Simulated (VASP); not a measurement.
# ZrGeSe (P4/nmm) in VASP: relaxation of shape and atoms at fixed volume with PBEsol

Aim: the relaxation of shape and atoms at fixed volume of ZrGeSe with PBEsol.

Everything below comes from runs of VASP 6.6.1. Logs are shortened: lines on timing, memory, paths and dates and some standing lists are left out, and cuts for length are marked.

**1. The cell of the first run**

It takes space group P4/nmm (No. 129, tetragonal). The conventional cell has a = 3.570 Å, b = 3.570 Å, c = 7.999 Å, α = 90.00°, β = 90.00°, γ = 90.00°. Within 3.6 Å of Zr (site symmetry 4mm) lie 5 Se at 2.69 to 2.83 Å and 4 Ge at 2.77 Å and 4 Zr at 3.57 Å. Ge (site symmetry -4m2) has 4 Ge at 2.52 Å and 4 Zr at 2.77 Å within 3.3 Å. Within 3.6 Å of Se (site symmetry 4mm) lie 5 Zr at 2.69 to 2.83 Å and 8 Se at 3.16 to 3.57 Å and 4 Ge at 3.54 Å.

**2. Relaxation of shape and atoms at fixed volume, PBEsol (16.99 Å³/atom)**

The input, INCAR:

```
SYSTEM = ZrGeSe
PREC = Accurate
ENCUT = 600
EDIFF = 1E-6
ISMEAR = 0
SIGMA = 0.1
LREAL = .FALSE.
LASPH = .TRUE.
NELM = 80
ALGO = Normal
ISIF = 4
LWAVE = .FALSE.
LCHARG = .FALSE.
GGA = PS
IBRION = 2
NSW = 50
EDIFFG = -0.01
```

The input, KPOINTS:

```
Automatic mesh
0
G
  10 10 6
  0 0 0
```

The input, POSCAR:

```
ZrGeSe
1.0
    3.5696434418      0.0000000000      0.0000000000
    0.0000000000      3.5696434418      0.0000000000
    0.0000000000      0.0000000000      7.9989132680
Zr Ge Se
2 2 2
Direct
    0.0000000000      0.5000000000      0.2645176999
    0.5000000000      0.0000000000      0.7354823001
    0.0000000000      0.0000000000      0.0000000000
    0.5000000000      0.5000000000      0.0000000000
    0.0000000000      0.5000000000      0.6183495525
    0.5000000000      0.0000000000      0.3816504475
```

Potentials or basis: VASP PAW PBE potentials, release 64 (Zr_sv, Ge_d, Se).

Command:

```sh
$ cat potpaw_PBE.64/Zr_sv/POTCAR potpaw_PBE.64/Ge_d/POTCAR potpaw_PBE.64/Se/POTCAR > POTCAR
$ mpirun -np 1 vasp_std > vasp.out
```

OUTCAR:

```text
SYSTEM = ZrGeSe
   PREC = Accurate
   ENCUT = 600
   EDIFF = 1E-6
   ISMEAR = 0
   LREAL = .FALSE.
   LASPH = .TRUE.
   NELM = 80
   ISIF = 4
   GGA = PS
   IBRION = 2
   NSW = 50
   EDIFFG = -0.01

 ion  position               nearest neighbor table
   1  0.000  0.500  0.265-   6 2.69   6 2.69   6 2.69   6 2.69   4 2.77   4 2.77   3 2.77   3 2.77
                             5 2.83
   2  0.500  0.000  0.735-   5 2.69   5 2.69   5 2.69   5 2.69   4 2.77   3 2.77   3 2.77   4 2.77
                             6 2.83
   3  0.000  0.000  0.000-   4 2.52   4 2.52   4 2.52   4 2.52   2 2.77   2 2.77   1 2.77   1 2.77

   4  0.500  0.500  0.000-   3 2.52   3 2.52   3 2.52   3 2.52   2 2.77   1 2.77   1 2.77   2 2.77

   5  0.000  0.500  0.618-   2 2.69   2 2.69   2 2.69   2 2.69   1 2.83
   6  0.500  0.000  0.382-   1 2.69   1 2.69   1 2.69   1 2.69   2 2.83

  LATTYP: Found a simple tetragonal cell.
 ALAT       =     3.5696434418
 C/A-ratio  =     2.2408157561

  Lattice vectors:

 A1 = (   3.5696434418,   0.0000000000,   0.0000000000)
 A2 = (   0.0000000000,   3.5696434418,   0.0000000000)
 A3 = (   0.0000000000,   0.0000000000,   7.9989132680)

Analysis of symmetry for initial positions (statically):
=====================================================================
 Subroutine PRICEL returns:
 Original cell was already a primitive cell.

 Routine SETGRP: Setting up the symmetry group for a
 simple tetragonal supercell.

 Subroutine GETGRP returns: Found 16 space group operations
 (whereof  8 operations were pure point group operations)
 out of a pool of 16 trial point group operations.

The static configuration has the point symmetry D_2d.
 The point group associated with its full space group is D_4h.

Analysis of symmetry for dynamics (positions and initial velocities):
=====================================================================
 Subroutine PRICEL returns:
 Original cell was already a primitive cell.

 Routine SETGRP: Setting up the symmetry group for a
 simple tetragonal supercell.

 Subroutine GETGRP returns: Found 16 space group operations
 (whereof  8 operations were pure point group operations)
 out of a pool of 16 trial point group operations.

The dynamic configuration has the point symmetry D_2d.
 The point group associated with its full space group is D_4h.

 Subroutine INISYM returns: Found 16 space group operations
 (whereof  8 operations are pure point group operations),
 and found     1 'primitive' translations

----------------------------------------------------------------------------------------

                                     Primitive cell

  volume of cell :     101.9250

  direct lattice vectors                    reciprocal lattice vectors
     3.569643442  0.000000000  0.000000000     0.280140024  0.000000000  0.000000000
     0.000000000  3.569643442  0.000000000     0.000000000  0.280140024  0.000000000
     0.000000000  0.000000000  7.998913268     0.000000000  0.000000000  0.125016982

  length of vectors
     3.569643442  3.569643442  7.998913268     0.280140024  0.280140024  0.125016982

  position of ions in fractional coordinates (direct lattice)
     0.000000000  0.500000000  0.264517700
     0.500000000  0.000000000  0.735482300
     0.000000000  0.000000000  0.000000000
     0.500000000  0.500000000  0.000000000
     0.000000000  0.500000000  0.618349552
     0.500000000  0.000000000  0.381650448

  ion indices of the primitive-cell ions
   primitive index   ion index
                 1           1
                 2           2
                 3           3
                 4           4
                 5           5
                 6           6

----------------------------------------------------------------------------------------

 KPOINTS: Automatic mesh

Automatic generation of k-mesh.
 Grid dimensions read from file:
 generate k-points for:   10   10    6

 Generating k-lattice:

  Cartesian coordinates                     Fractional coordinates (reciprocal lattice)
     0.028014002  0.000000000  0.000000000     0.100000000  0.000000000  0.000000000
     0.000000000  0.028014002  0.000000000     0.000000000  0.100000000  0.000000000
     0.000000000  0.000000000  0.020836164     0.000000000  0.000000000  0.166666667

  Length of vectors
     0.028014002  0.028014002  0.020836164

  Shift w.r.t. Gamma in fractional coordinates (k-lattice)
     0.000000000  0.000000000  0.000000000

 Subroutine IBZKPT returns following result:
 ===========================================

 Found     84 irreducible k-points:

 Following reciprocal coordinates:
            Coordinates               Weight
  0.000000  0.000000  0.000000      1.000000
  0.100000  0.000000  0.000000      4.000000
  0.200000  0.000000  0.000000      4.000000
  0.300000  0.000000  0.000000      4.000000
  0.400000  0.000000  0.000000      4.000000
  0.500000  0.000000  0.000000      2.000000
[... 16 lines left out ...]
  0.100000  0.000000  0.166667      8.000000
  0.200000  0.000000  0.166667      8.000000
 [... further k-points ...]
   k-points           NKPTS =     84   k-points in BZ     NKDIM =     84   number of bands    NBANDS=     38
   number of dos      NEDOS =    301   number of ions     NIONS =      6
   total plane-waves  NPLWV =  57600
   dimension x,y,z NGX =    30 NGY =   30 NGZ =   64
   dimension x,y,z NGXF=    60 NGYF=   60 NGZF=  128
   ions per type =               2   2   2
   NGX,Y,Z   is equivalent  to a cutoff of  13.97, 13.97, 13.30 a.u.
   NGXF,Y,Z  is equivalent  to a cutoff of  27.94, 27.94, 26.60 a.u.
 SYSTEM =  ZrGeSe
   PREC   = accura    normal or accurate (medium, high low for compatibility)
   ISTART =      0    job   : 0-new  1-cont  2-samecut
   ICHARG =      2    charge: 1-file 2-atom 10-const
   ISPIN  =      1    spin polarized calculation?
   LNONCOLLINEAR =      F non collinear calculations
   LSORBIT =      F    spin-orbit coupling
   LASPH  =      T    aspherical Exc in radial PAW
   ENCUT  =  600.0 eV  44.10 Ry    6.64 a.u.   7.13  7.13 15.98*2*pi/ulx,y,z
   NELM   =     80;   NELMIN=  2; NELMDL= -5     # of ELM steps
   EDIFF  = 0.1E-05   stopping-criterion for ELM
   LREAL  =      F    real-space projection
   EDIFFG = -.1E-01   stopping-criterion for IOM
   NSW    =     50    number of steps for IOM
   IBRION =      2    ionic relax: 0-MD 1-quasi-New 2-CG
   NFREE  =      1    steps in history (QN), initial steepest desc. (CG)
   ISIF   =      4    stress and relaxation
   ISYM   =      2    0-nonsym 1-usesym 2-fastsym
   POTIM  = 0.5000    time-step for ionic-motion
   TEBEG  =    0.0;   TEEND  =   0.0 temperature during run
   PSTRESS=    0.0 pullay stress
   NELECT =      64.0000    total number of electrons
   NUPDOWN=      -1.0000    fix difference up-down
   EMIN   =  10.00;   EMAX   =-10.00  energy-range for DOS
   EFERMI =   0.00;   METHOD = LEGACY
   ISMEAR =     0;   SIGMA  =   0.10  broadening in eV -4-tet -1-fermi 0-gaus
   EFERMI_NEDOS =   21; number of points for ismear=-14 and -15
   IALGO  =     38    algorithm
   IMIX   =      4    mixing-type and parameters
     AMIX     =   0.40;   BMIX     =  1.00
     AMIX_MAG =   1.60;   BMIX_MAG =  1.00
  volume/ion in A,a.u.               =      16.99       114.64
  Fermi-wavevector in a.u.,A,eV,Ry     =   1.401871  2.649151 26.738730  1.965241
  Thomas-Fermi vector in A             =   2.524689
   LORBIT       =      0    0 simple, 1 ext, 2 COOP (PROOUT), +10 PAW based schemes
   GGA     = PS    functional components
   LHFCALC =     F    Hartree Fock is set to
   AEXX    =    0.0000 exact exchange contribution
   IVDW    =     0    specifies the selected vdW correction
   LEPSILON=     F    determine dielectric tensor
   LRPA    =     F    only Hartree local field effects (RPA)
 conjugate gradient relaxation of ions
 non-spin polarized calculation
 Gauss-broadening in eV      SIGMA  =   0.10
  energy-cutoff  :      600.00
  volume of cell :      101.92
 maximum number of plane-waves:      3431
 NGX is ok and might be reduce to    30
   NGX = 15   NGY = 15   NGZ = 31

--------------------------------------- Ionic step        1  -------------------------------------------

 number of electron      63.9999970 magnetization

 Free energy of the ion-electron system (eV)
  ---------------------------------------------------
  ext. energy  EPLUGINS =         0.00000000
  ---------------------------------------------------
  free energy    TOTEN  =       -42.14632945 eV

  energy without entropy =      -42.13952484  energy(sigma->0) =      -42.14292715

------------------------ aborting loop because EDIFF is reached ----------------------------------------

  FORCE on cell =-STRESS in cart. coord.  units (eV):
  Direction    XX          YY          ZZ          XY          YZ          ZX
  --------------------------------------------------------------------------------------
  -------------------------------------------------------------------------------------
  Total        8.9595853      8.9595853      8.8882500      0.0000000      0.0000000      0.0000000
  in kB      140.8373439    140.8373439    139.7160111      0.0000000      0.0000000      0.0000000
  external PRESSURE =     140.4635663 kB  Pullay stress =       0.0000000 kB

 VOLUME and BASIS-vectors are now :
 -----------------------------------------------------------------------------
  energy-cutoff  :      600.00
  volume of cell :      101.92
      direct lattice vectors                 reciprocal lattice vectors
     3.569643442  0.000000000  0.000000000     0.280140024  0.000000000  0.000000000
     0.000000000  3.569643442  0.000000000     0.000000000  0.280140024  0.000000000
     0.000000000  0.000000000  7.998913268     0.000000000  0.000000000  0.125016982
[... 81 lines left out ...]
 POSITION                                       TOTAL-FORCE (eV/Angst)
 -----------------------------------------------------------------------------------
      3.57073      1.78537      2.11958        -0.000000      0.000000     -0.016390
      1.78537      0.00000      5.87447         0.000000      0.000000      0.016390
      0.00000      0.00000      0.00000         0.000000     -0.000000      0.000000
      1.78537      1.78537      0.00000         0.000000      0.000000      0.000000
      0.00000      1.78537      4.93795        -0.000000      0.000000     -0.013362
      1.78537      0.00000      3.05610         0.000000     -0.000000      0.013362
 -----------------------------------------------------------------------------------
    total drift:                                0.000000      0.000000     -0.000000

  FREE ENERGIE OF THE ION-ELECTRON SYSTEM (eV)
  ---------------------------------------------------
  free  energy   TOTEN  =       -42.1470266998 eV

  energy  without entropy=      -42.1401997826  energy(sigma->0) =      -42.14361324

--------------------------------------- Ionic step        4  -------------------------------------------

 number of electron      63.9999971 magnetization

 Free energy of the ion-electron system (eV)
  ---------------------------------------------------
  ext. energy  EPLUGINS =         0.00000000
  ---------------------------------------------------
  free energy    TOTEN  =       -42.14704565 eV

  energy without entropy =      -42.14020068  energy(sigma->0) =      -42.14362317

 E-fermi :   9.9481     XC(G=0): -12.0188

 val. band max:        9.9475064171   @ k =   0.4000   0.0000   0.0000
 cond. band min:       9.9512522040   @ k =   0.4000   0.0000   0.0000
 fundamental gap:      0.0037457869
 Fermi energy:         9.9480999072

 k-point     1 :       0.0000    0.0000    0.0000
  band No.  band energies     occupation
      1     -39.3548      2.00000
      2     -39.3527      2.00000
      3     -17.6009      2.00000
      4     -17.5289      2.00000
      5     -17.4394      2.00000
      6     -17.4394      2.00000
[... 973 lines left out ...]
     37      11.6093      0.00000
     38      12.6599      0.00000

 [... further k-points ...]

------------------------ aborting loop because EDIFF is reached ----------------------------------------

  FORCE on cell =-STRESS in cart. coord.  units (eV):
  Direction    XX          YY          ZZ          XY          YZ          ZX
  --------------------------------------------------------------------------------------
  -------------------------------------------------------------------------------------
  Total        8.8842066      8.8842066      8.9356478      0.0000000      0.0000000      0.0000000
  in kB      139.6524524    139.6524524    140.4610655      0.0000000      0.0000000      0.0000000
  external PRESSURE =     139.9219901 kB  Pullay stress =       0.0000000 kB

 VOLUME and BASIS-vectors are now :
 -----------------------------------------------------------------------------
  energy-cutoff  :      600.00
  volume of cell :      101.92
      direct lattice vectors                 reciprocal lattice vectors
     3.571161957  0.000000000  0.000000000     0.280020904  0.000000000 -0.000000000
     0.000000000  3.571161957  0.000000000     0.000000000  0.280020904  0.000000000
     0.000000000  0.000000000  7.992112181    -0.000000000  0.000000000  0.125123369

 POSITION                                       TOTAL-FORCE (eV/Angst)
 -----------------------------------------------------------------------------------
      0.00000      1.78558      2.11840         0.000000     -0.000000      0.003251
      1.78558      0.00000      5.87372        -0.000000     -0.000000     -0.003251
      0.00000      3.57116      0.00000         0.000000     -0.000000      0.000000
      1.78558      1.78558      0.00000         0.000000      0.000000      0.000000
      0.00000      1.78558      4.93582         0.000000     -0.000000      0.000657
      1.78558      3.57116      3.05630        -0.000000     -0.000000     -0.000657
 -----------------------------------------------------------------------------------
    total drift:                                0.000000      0.000000      0.000000

  FREE ENERGIE OF THE ION-ELECTRON SYSTEM (eV)
  ---------------------------------------------------
  free  energy   TOTEN  =       -42.1470456507 eV

  energy  without entropy=      -42.1402006848  energy(sigma->0) =      -42.14362317

 reached required accuracy - stopping structural energy minimisation
```

Run time: 26 min. Hardware: 1 thread of Intel Xeon 8259CL, shared host; peak memory 0.5 GiB.

What came out:

```
Free energy                  : -42.1470 eV
Energy gained by relaxing    : 0.1 meV/atom
Ionic steps                  : 4
Pressure after relaxing      : 14.0 GPa
Largest force after relaxing : 0.003 eV/Å
Band gap on the k mesh       : zero (bands 32 and 33 overlap by 0.41 eV)
```

Forces on the atoms (eV/Å):
```
Zr   0.000  0.000  0.003
Zr   0.000  0.000 -0.003
Ge   0.000  0.000  0.000
Ge   0.000  0.000  0.000
Se   0.000  0.000  0.001
Se   0.000  0.000 -0.001
```

Step by step:
```csv
step,energy change (eV),largest force (eV/Å),pressure (GPa),volume (Å³)
1,0.0000,0.0673,14.05,101.92
2,-0.0006,0.0339,14.00,101.92
3,-0.0007,0.0164,13.98,101.92
4,-0.0007,0.0033,13.99,101.92
```

Final structure:
```
CELL_PARAMETERS angstrom
3.57116 0.00000 0.00000
0.00000 3.57116 0.00000
0.00000 0.00000 7.99211
ATOMIC_POSITIONS crystal
Zr 0.00000 0.50000 0.26506
Zr 0.50000 0.00000 0.73494
Ge 0.00000 0.00000 0.00000
Ge 0.50000 0.50000 0.00000
Se 0.00000 0.50000 0.61759
Se 0.50000 0.00000 0.38241
```

Levels at points of the mesh, in eV from the Fermi level:
```
           k point  band 30  band 31  band 32  band 33  band 34  band 35
(0.00, 0.00, 0.00)    -1.73    -1.73    -0.79    -0.22     0.06     1.16
(0.50, 0.00, 0.00)    -2.09    -0.77    -0.77     0.68     0.68     2.00
(0.50, 0.50, 0.00)    -3.80    -2.52    -2.52     3.06     3.06     3.08
(0.00, 0.00, 0.50)    -2.90    -1.64    -1.64     0.32     0.71     1.19
(0.50, 0.00, 0.50)    -2.04    -0.44    -0.44     0.89     0.89     1.75
(0.50, 0.50, 0.50)    -3.79    -2.49    -2.49     1.43     1.43     3.06
```

Caveat: the PAW data sets were made with another functional, which shifts forces and pressure a little.
